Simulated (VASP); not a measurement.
Set up this calculation in VASP 6.6.1, as the native input.

```
Task                   : electric field gradients
Functional             : PBEsol
Potentials or basis    : VASP PAW PBE potentials, release 64 (Sc_sv, Ag)
Cutoff                 : 520 eV
k mesh                 : 10 × 10 × 10
Occupations            : fermi-dirac, width 0.05 eV
Spin                   : no spin polarisation
Dipole correction      : no
Further INCAR settings : ALGO = Fast; EDIFF = 1e-08; NBANDS = 18
```

The structure of ScAg lies in POSCAR:

```
ScAg
1.0
    3.3697859920      0.0000000000      0.0000000000
    0.0000000000      3.3697859920      0.0000000000
    0.0000000000      0.0000000000      3.4211025300
Sc Ag
1 1
Direct
    0.5000000000      0.5000000000      0.5000000000
    0.0000000000      0.0000000000      0.0000000000
```

The cell comes from a database or a generator and needn't be the stable form of this composition.

The cell isn't the ideal one: x and y stretched by -1.5 %, z held, PAW files.

One way to write it, as run:

INCAR

```
SYSTEM = ScAg
PREC = Accurate
ENCUT = 520
EDIFF = 1E-8
ISMEAR = -1
SIGMA = 0.05
LREAL = .False.
LASPH = .True.
NELM = 100
ALGO = Fast
ISIF = 2
LWAVE = .False.
LCHARG = .False.
GGA = PS
LEFG = .True.
NBANDS = 18
```

KPOINTS

```
regular mesh
0
Gamma
  10 10 10
  0 0 0
```

Potentials or basis: VASP PAW PBE potentials, release 64 (Sc_sv, Ag).

The run is started by

```sh
$ cat potpaw_PBE.64/Sc_sv/POTCAR potpaw_PBE.64/Ag/POTCAR > POTCAR
$ mpirun -np 1 vasp_std > vasp.out
```

Results of the run:

The pressure is -0.2 GPa and the band gap on the k mesh is none (metal or under the smearing width).

Caveat: the PAW data sets were made with another functional, which shifts forces and pressure a little.

It took 62 s on 1 thread of Intel(R) Xeon(R) Platinum 8559C (Emerald Rapids), on a shared host, peak memory 0.22 GiB.
